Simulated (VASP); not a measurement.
# Si in VASP: a series of runs

Si is run at these levels: PBE; tasks: single point.

Program: VASP 6.6.1. These are calculated values, not measurements. Logs are shortened: lines on timing, memory, paths and dates and some standing lists are left out, and cuts for length are marked.

## (1) The cell of the first run

The cell holds a slab with vacuum, 6 atoms: a = 3.851 Å, b = 3.851 Å, c = 22.166 Å, α = 90.00°, β = 90.00°, γ = 120.00°.

## (2) Single point, PBE

File INCAR:

```
ALGO = Normal
DIPOL = 0.5 0.5 0.500
EDIFF = 1E-6
ENCUT = 400
GGA = PE
GGA_COMPAT = False
IDIPOL = 3
ISIF = 2
ISMEAR = 0
LASPH = True
LCHARG = True
LDIPOL = True
LELF = True
LREAL = False
LVACPOTAV = True
LVHAR = True
LWAVE = False
NBANDS = 21
NELM = 120
NELMDL = -8
PREC = Accurate
SIGMA = 0.05
```

File KPOINTS:

```
k-points
0
Gamma
  1 1 1
```

File POSCAR:

```
Si
1.0
    3.8512806267      0.0000000000      0.0000000000
   -1.9256403134      3.3353068599      0.0000000000
    0.0000000000      0.0000000000     22.1661364135
Si
6
Direct
    0.6666666667      0.3333333333      0.3383539585
    0.3333333333      0.6666666667      0.3744952917
    0.3333333333      0.6666666667      0.4819293334
    0.6666666667      0.3333333333      0.5180706666
    0.6666666667      0.3333333333      0.6255047083
    0.3333333333      0.6666666667      0.6616460415
```

Potentials or basis: VASP PAW PBE potentials, release 64 (Si).

Command:

```sh
cat potpaw_PBE.64/Si/POTCAR > POTCAR
mpirun -np 1 vasp_gam > vasp.out
```

OUTCAR:

```text
EDIFF = 1E-6
   ENCUT = 400
   GGA = PE
   ISIF = 2
   ISMEAR = 0
   LASPH = True
   LREAL = False
   NELM = 120
   NELMDL = -8
   PREC = Accurate

 ion  position               nearest neighbor table
   1  0.667  0.333  0.338-   2 2.36   2 2.36   2 2.36
   2  0.333  0.667  0.374-   1 2.36   1 2.36   1 2.36   3 2.38
   3  0.333  0.667  0.482-   4 2.36   4 2.36   4 2.36   2 2.38
   4  0.667  0.333  0.518-   3 2.36   3 2.36   3 2.36   5 2.38
   5  0.667  0.333  0.626-   6 2.36   6 2.36   6 2.36   4 2.38
   6  0.333  0.667  0.662-   5 2.36   5 2.36   5 2.36

  LATTYP: Found a hexagonal cell.
 ALAT       =     3.8512806267
 C/A-ratio  =     5.7555235679

  Lattice vectors:

 A1 = (   3.8512806267,   0.0000000000,   0.0000000000)
 A2 = (  -1.9256403134,   3.3353068599,   0.0000000000)
 A3 = (   0.0000000000,   0.0000000000,  22.1661364135)

Analysis of symmetry for initial positions (statically):
=====================================================================
 Subroutine PRICEL returns:
 Original cell was already a primitive cell.

 Routine SETGRP: Setting up the symmetry group for a
 hexagonal supercell.

 Subroutine GETGRP returns: Found 12 space group operations
 (whereof 12 operations were pure point group operations)
 out of a pool of 24 trial point group operations.

The static configuration has the point symmetry D_3d.

Analysis of symmetry for dynamics (positions and initial velocities):
=====================================================================
 Subroutine PRICEL returns:
 Original cell was already a primitive cell.

 Routine SETGRP: Setting up the symmetry group for a
 hexagonal supercell.

 Subroutine GETGRP returns: Found 12 space group operations
 (whereof 12 operations were pure point group operations)
 out of a pool of 24 trial point group operations.

The dynamic configuration has the point symmetry D_3d.

 Subroutine INISYM returns: Found 12 space group operations
 (whereof 12 operations are pure point group operations),
 and found     1 'primitive' translations

----------------------------------------------------------------------------------------

                                     Primitive cell

  volume of cell :     284.7285

  direct lattice vectors                    reciprocal lattice vectors
     3.851280627  0.000000000  0.000000000     0.259653891  0.149911244  0.000000000
    -1.925640313  3.335306860  0.000000000     0.000000000  0.299822488  0.000000000
     0.000000000  0.000000000 22.166136413     0.000000000  0.000000000  0.045113861

  length of vectors
     3.851280627  3.851280627 22.166136413     0.299822488  0.299822488  0.045113861

  position of ions in fractional coordinates (direct lattice)
     0.666666667  0.333333333  0.338353959
     0.333333333  0.666666667  0.374495292
     0.333333333  0.666666667  0.481929333
     0.666666667  0.333333333  0.518070667
     0.666666667  0.333333333  0.625504708
     0.333333333  0.666666667  0.661646041

  ion indices of the primitive-cell ions
   primitive index   ion index
                 1           1
                 2           2
                 3           3
                 4           4
                 5           5
                 6           6

----------------------------------------------------------------------------------------

 KPOINTS: k-points

Automatic generation of k-mesh.
 Grid dimensions read from file:
 generate k-points for:    1    1    1

 Generating k-lattice:

  Cartesian coordinates                     Fractional coordinates (reciprocal lattice)
     0.259653891  0.149911244  0.000000000     1.000000000 -0.000000000  0.000000000
     0.000000000  0.299822488  0.000000000     0.000000000  1.000000000  0.000000000
     0.000000000  0.000000000  0.045113861     0.000000000  0.000000000  1.000000000

  Length of vectors
     0.299822488  0.299822488  0.045113861

  Shift w.r.t. Gamma in fractional coordinates (k-lattice)
     0.000000000  0.000000000  0.000000000

 Subroutine IBZKPT returns following result:
 ===========================================

 Found      1 irreducible k-points:

 Following reciprocal coordinates:
            Coordinates               Weight
  0.000000  0.000000  0.000000      1.000000
   k-points           NKPTS =      1   k-points in BZ     NKDIM =      1   number of bands    NBANDS=     21
   number of dos      NEDOS =    301   number of ions     NIONS =      6
   total plane-waves  NPLWV = 117600
   dimension x,y,z NGX =    28 NGY =   28 NGZ =  150
   dimension x,y,z NGXF=    56 NGYF=   56 NGZF=  300
   ions per type =               6
   NGX,Y,Z   is equivalent  to a cutoff of  12.09, 12.09, 11.25 a.u.
   NGXF,Y,Z  is equivalent  to a cutoff of  24.17, 24.17, 22.50 a.u.
 SYSTEM =  unknown system
   PREC   = accura    normal or accurate (medium, high low for compatibility)
   ISTART =      0    job   : 0-new  1-cont  2-samecut
   ICHARG =      2    charge: 1-file 2-atom 10-const
   ISPIN  =      1    spin polarized calculation?
   LNONCOLLINEAR =      F non collinear calculations
   LSORBIT =      F    spin-orbit coupling
   LASPH  =      T    aspherical Exc in radial PAW
   ENCUT  =  400.0 eV  29.40 Ry    5.42 a.u.   6.28  6.28 36.15*2*pi/ulx,y,z
   NELM   =    120;   NELMIN=  2; NELMDL= -8     # of ELM steps
   EDIFF  = 0.1E-05   stopping-criterion for ELM
   LREAL  =      F    real-space projection
[... 7 lines left out ...]
   TEBEG  =    0.0;   TEEND  =   0.0 temperature during run
   PSTRESS=    0.0 pullay stress
   NELECT =      24.0000    total number of electrons
   NUPDOWN=      -1.0000    fix difference up-down
   EMIN   =  10.00;   EMAX   =-10.00  energy-range for DOS
   EFERMI =   0.00;   METHOD = LEGACY
   ISMEAR =     0;   SIGMA  =   0.05  broadening in eV -4-tet -1-fermi 0-gaus
   EFERMI_NEDOS =   21; number of points for ismear=-14 and -15
   IALGO  =     38    algorithm
   IMIX   =      4    mixing-type and parameters
     AMIX     =   0.40;   BMIX     =  1.00
     AMIX_MAG =   1.60;   BMIX_MAG =  1.00
  volume/ion in A,a.u.               =      47.45       320.24
  Fermi-wavevector in a.u.,A,eV,Ry     =   0.717797  1.356439  7.010163  0.515232
  Thomas-Fermi vector in A             =   1.806570
   LORBIT       =      0    0 simple, 1 ext, 2 COOP (PROOUT), +10 PAW based schemes
   GGA     = PE    functional components
   LHFCALC =     F    Hartree Fock is set to
   AEXX    =    0.0000 exact exchange contribution
   IVDW    =     0    specifies the selected vdW correction
   LEPSILON=     F    determine dielectric tensor
   LRPA    =     F    only Hartree local field effects (RPA)
 non-spin polarized calculation
 Gauss-broadening in eV      SIGMA  =   0.05
  energy-cutoff  :      400.00
  volume of cell :      284.73
 maximum number of plane-waves:      2605
 NGX is ok and might be reduce to    28
   NGX = 13   NGY = 13   NGZ = 73

 number of electron      23.9999999 magnetization

 dipolmoment           0.000000      0.000000     -0.000000 electrons x Angstroem

 Free energy of the ion-electron system (eV)
  ---------------------------------------------------
  ext. energy  EPLUGINS =         0.00000000
  ---------------------------------------------------
  free energy    TOTEN  =        -6.52991178 eV

  energy without entropy =       -6.52991178  energy(sigma->0) =       -6.52991178

 E-fermi :  -0.1634     XC(G=0):  -4.6634

 val. band max:       -0.3962591832   @ k =   0.0000   0.0000   0.0000
 cond. band min:       0.1816334975   @ k =   0.0000   0.0000   0.0000
 fundamental gap:      0.5778926807
 Fermi energy:        -0.1633524034

 k-point     1 :       0.0000    0.0000    0.0000
  band No.  band energies     occupation
      1     -12.3206      2.00000
      2     -11.2389      2.00000
      3     -10.4172      2.00000
      4      -6.6660      2.00000
      5      -4.2988      2.00000
      6      -1.7403      2.00000
[... 13 lines left out ...]
     20       2.9032      0.00000
     21       3.5113      0.00000

------------------------ aborting loop because EDIFF is reached ----------------------------------------

  FORCE on cell =-STRESS in cart. coord.  units (eV):
  Direction    XX          YY          ZZ          XY          YZ          ZX
  --------------------------------------------------------------------------------------
  -------------------------------------------------------------------------------------
  Total       16.5180200     16.5180200      8.9392151     -0.0000000      0.0000000     -0.0000000
  in kB       92.9474773     92.9474774     50.3012765     -0.0000000      0.0000000     -0.0000000
  external PRESSURE =      78.7320771 kB  Pullay stress =       0.0000000 kB

 VOLUME and BASIS-vectors are now :
 -----------------------------------------------------------------------------
  energy-cutoff  :      400.00
  volume of cell :      284.73
      direct lattice vectors                 reciprocal lattice vectors
     3.851280627  0.000000000  0.000000000     0.259653891  0.149911244  0.000000000
    -1.925640313  3.335306860  0.000000000     0.000000000  0.299822488  0.000000000
     0.000000000  0.000000000 22.166136413     0.000000000  0.000000000  0.045113861

 POSITION                                       TOTAL-FORCE (eV/Angst)
 -----------------------------------------------------------------------------------
      1.92564      1.11177      7.50000        -0.000000      0.000000      0.835914
     -0.00000      2.22354      8.30111         0.000000      0.000000     -2.975518
     -0.00000      2.22354     10.68251        -0.000000      0.000000      2.007171
      1.92564      1.11177     11.48363        -0.000000     -0.000000     -2.007171
      1.92564      1.11177     13.86502         0.000000      0.000000      2.975518
     -0.00000      2.22354     14.66614         0.000000     -0.000000     -0.835914
 -----------------------------------------------------------------------------------
    total drift:                               -0.000000     -0.000000      0.000000

  FREE ENERGIE OF THE ION-ELECTRON SYSTEM (eV)
  ---------------------------------------------------
  free  energy   TOTEN  =        -6.5299117804 eV

  energy  without entropy=       -6.5299117804  energy(sigma->0) =       -6.52991178

 vacuum level on the upper side and lower side of the slab         5.044         5.044
```

Run time: 15 s. Hardware: 1 thread of Intel Xeon 6975P-C (Granite Rapids), shared host; peak memory 0.3 GiB.

What came out:

```yaml
Free_energy: -6.5299 eV
Largest_force: 2.976 eV/Å
```

Forces in eV/Å, atoms in the order of the input:
```
Si   0.000  0.000  0.836
Si   0.000  0.000 -2.976
Si   0.000  0.000  2.007
Si   0.000  0.000 -2.007
Si   0.000  0.000  2.976
Si   0.000  0.000 -0.836
```

Caveat: the k points lie up to 1.88 Å⁻¹ apart.

## (3) Single point, PBE (atoms taken out)

Changes to INCAR since step 2:

```diff
@@ -17,3 +17,3 @@
 LWAVE = False
-NBANDS = 21
+NBANDS = 11
 NELM = 120
```

File KPOINTS:

```
k-points
0
Gamma
  9 9 1
```

File POSCAR:

```
Si
1.0
    3.8512806267      0.0000000000      0.0000000000
   -1.9256403134      3.3353068599      0.0000000000
    0.0000000000      0.0000000000     15.8011137216
Si
2
Direct
    0.6666666667      0.3333333333      0.4746500868
    0.3333333333      0.6666666667      0.5253499132
```

Potentials or basis: VASP PAW PBE potentials, release 64 (Si).

Command:

```sh
cat potpaw_PBE.64/Si/POTCAR > POTCAR
mpirun -np 1 vasp_std > vasp.out
```

OUTCAR:

```text
EDIFF = 1E-6
   ENCUT = 400
   GGA = PE
   ISIF = 2
   ISMEAR = 0
   LASPH = True
   LREAL = False
   NELM = 120
   NELMDL = -8
   PREC = Accurate

 ion  position               nearest neighbor table
   1  0.667  0.333  0.475-   2 2.36   2 2.36   2 2.36
   2  0.333  0.667  0.525-   1 2.36   1 2.36   1 2.36

  LATTYP: Found a hexagonal cell.
 ALAT       =     3.8512806267
 C/A-ratio  =     4.1028206597

  Lattice vectors:
[... 345 lines left out ...]

  FORCE on cell =-STRESS in cart. coord.  units (eV):
  Direction    XX          YY          ZZ          XY          YZ          ZX
  --------------------------------------------------------------------------------------
  -------------------------------------------------------------------------------------
  Total       -0.9167240     -0.9167240     -0.9886912      0.0000000     -0.0000000      0.0000000
  in kB       -7.2363657     -7.2363657     -7.8044551      0.0000000     -0.0000000      0.0000000
  external PRESSURE =      -7.4257288 kB  Pullay stress =       0.0000000 kB

 VOLUME and BASIS-vectors are now :
 -----------------------------------------------------------------------------
  energy-cutoff  :      400.00
  volume of cell :      202.97
      direct lattice vectors                 reciprocal lattice vectors
     3.851280627  0.000000000  0.000000000     0.259653891  0.149911244  0.000000000
    -1.925640313  3.335306860  0.000000000     0.000000000  0.299822488  0.000000000
     0.000000000  0.000000000 15.801113722     0.000000000  0.000000000  0.063286678

 POSITION                                       TOTAL-FORCE (eV/Angst)
 -----------------------------------------------------------------------------------
      1.92564      1.11177      7.50000        -0.000000     -0.000000      1.229653
     -0.00000      2.22354      8.30111         0.000000      0.000000     -1.229653
 -----------------------------------------------------------------------------------
    total drift:                                0.000000     -0.000000      0.000000

  FREE ENERGIE OF THE ION-ELECTRON SYSTEM (eV)
  ---------------------------------------------------
  free  energy   TOTEN  =        -9.3872643300 eV

  energy  without entropy=       -9.3858712638  energy(sigma->0) =       -9.38656780

 vacuum level on the upper side and lower side of the slab         2.041         2.041
```

It took 22 s on 1 thread of Intel Xeon 6975P-C (Granite Rapids), shared host; peak memory 0.25 GiB.

Results:

```yaml
Free_energy: -9.3873 eV
Largest_force: 1.230 eV/Å
Band_gap_on_the_k_mesh: zero (filled and empty bands touch)
```

Forces in eV/Å, atoms in the order of the input:
```
Si   0.000  0.000  1.230
Si   0.000  0.000 -1.230
```

Caveat: the cell differs from its parent crystal (atoms taken out).

## (4) Single point, PBE

File INCAR:

```
SYSTEM = Si
PREC = Accurate
ENCUT = 400
EDIFF = 1E-6
ISMEAR = 0
SIGMA = 0.05
LREAL = .False.
LASPH = .True.
NELM = 120
ALGO = Normal
ISIF = 2
LWAVE = .False.
LCHARG = .False.
LDIPOL = .True.
IDIPOL = 3
DIPOL = 0.5 0.5 0.500
GGA = PE
NBANDS = 21
GGA_COMPAT = .False.
NELMDL = -8
```

File KPOINTS:

```
Automatic mesh
0
Gamma
  9 9 1
  0 0 0
```

File POSCAR:

```
Si
1.0
    3.8512806267      0.0000000000      0.0000000000
   -1.9256403134      3.3353068599      0.0000000000
    0.0000000000      0.0000000000     22.1661364135
Si
6
Direct
    0.6666666667      0.3333333333      0.3383539585
    0.3333333333      0.6666666667      0.3744952917
    0.3333333333      0.6666666667      0.4819293334
    0.6666666667      0.3333333333      0.5180706666
    0.6666666667      0.3333333333      0.6255047083
    0.3333333333      0.6666666667      0.6616460415
```

Command:

```sh
cat potpaw_PBE.64/Si/POTCAR > POTCAR
mpirun -np 1 vasp_std > vasp.out
```

Wall time 60 s (1 thread of Intel Xeon 6975P-C (Granite Rapids), shared host); peak memory 0.32 GiB.

Results (log left out):

```yaml
Free_energy: -30.0531 eV
Largest_force: 0.594 eV/Å
Band_gap_on_the_k_mesh: zero (bands 12 and 13 overlap by 0.19 eV)
```

Forces on the atoms (eV/Å):
```
Si   0.000  0.000  0.566
Si   0.000  0.000 -0.594
Si   0.000  0.000  0.244
Si   0.000  0.000 -0.244
Si   0.000  0.000  0.594
Si   0.000  0.000 -0.566
```

Levels at points of the mesh, in eV from the Fermi level:
```
           k point  band 9  band 10  band 11  band 12  band 13  band 14  band 15  band 16
(0.00, 0.00, 0.00)   -0.45    -0.45     0.07     0.07     0.74     1.54     2.59     2.65
```

[end of part 1 of 2]
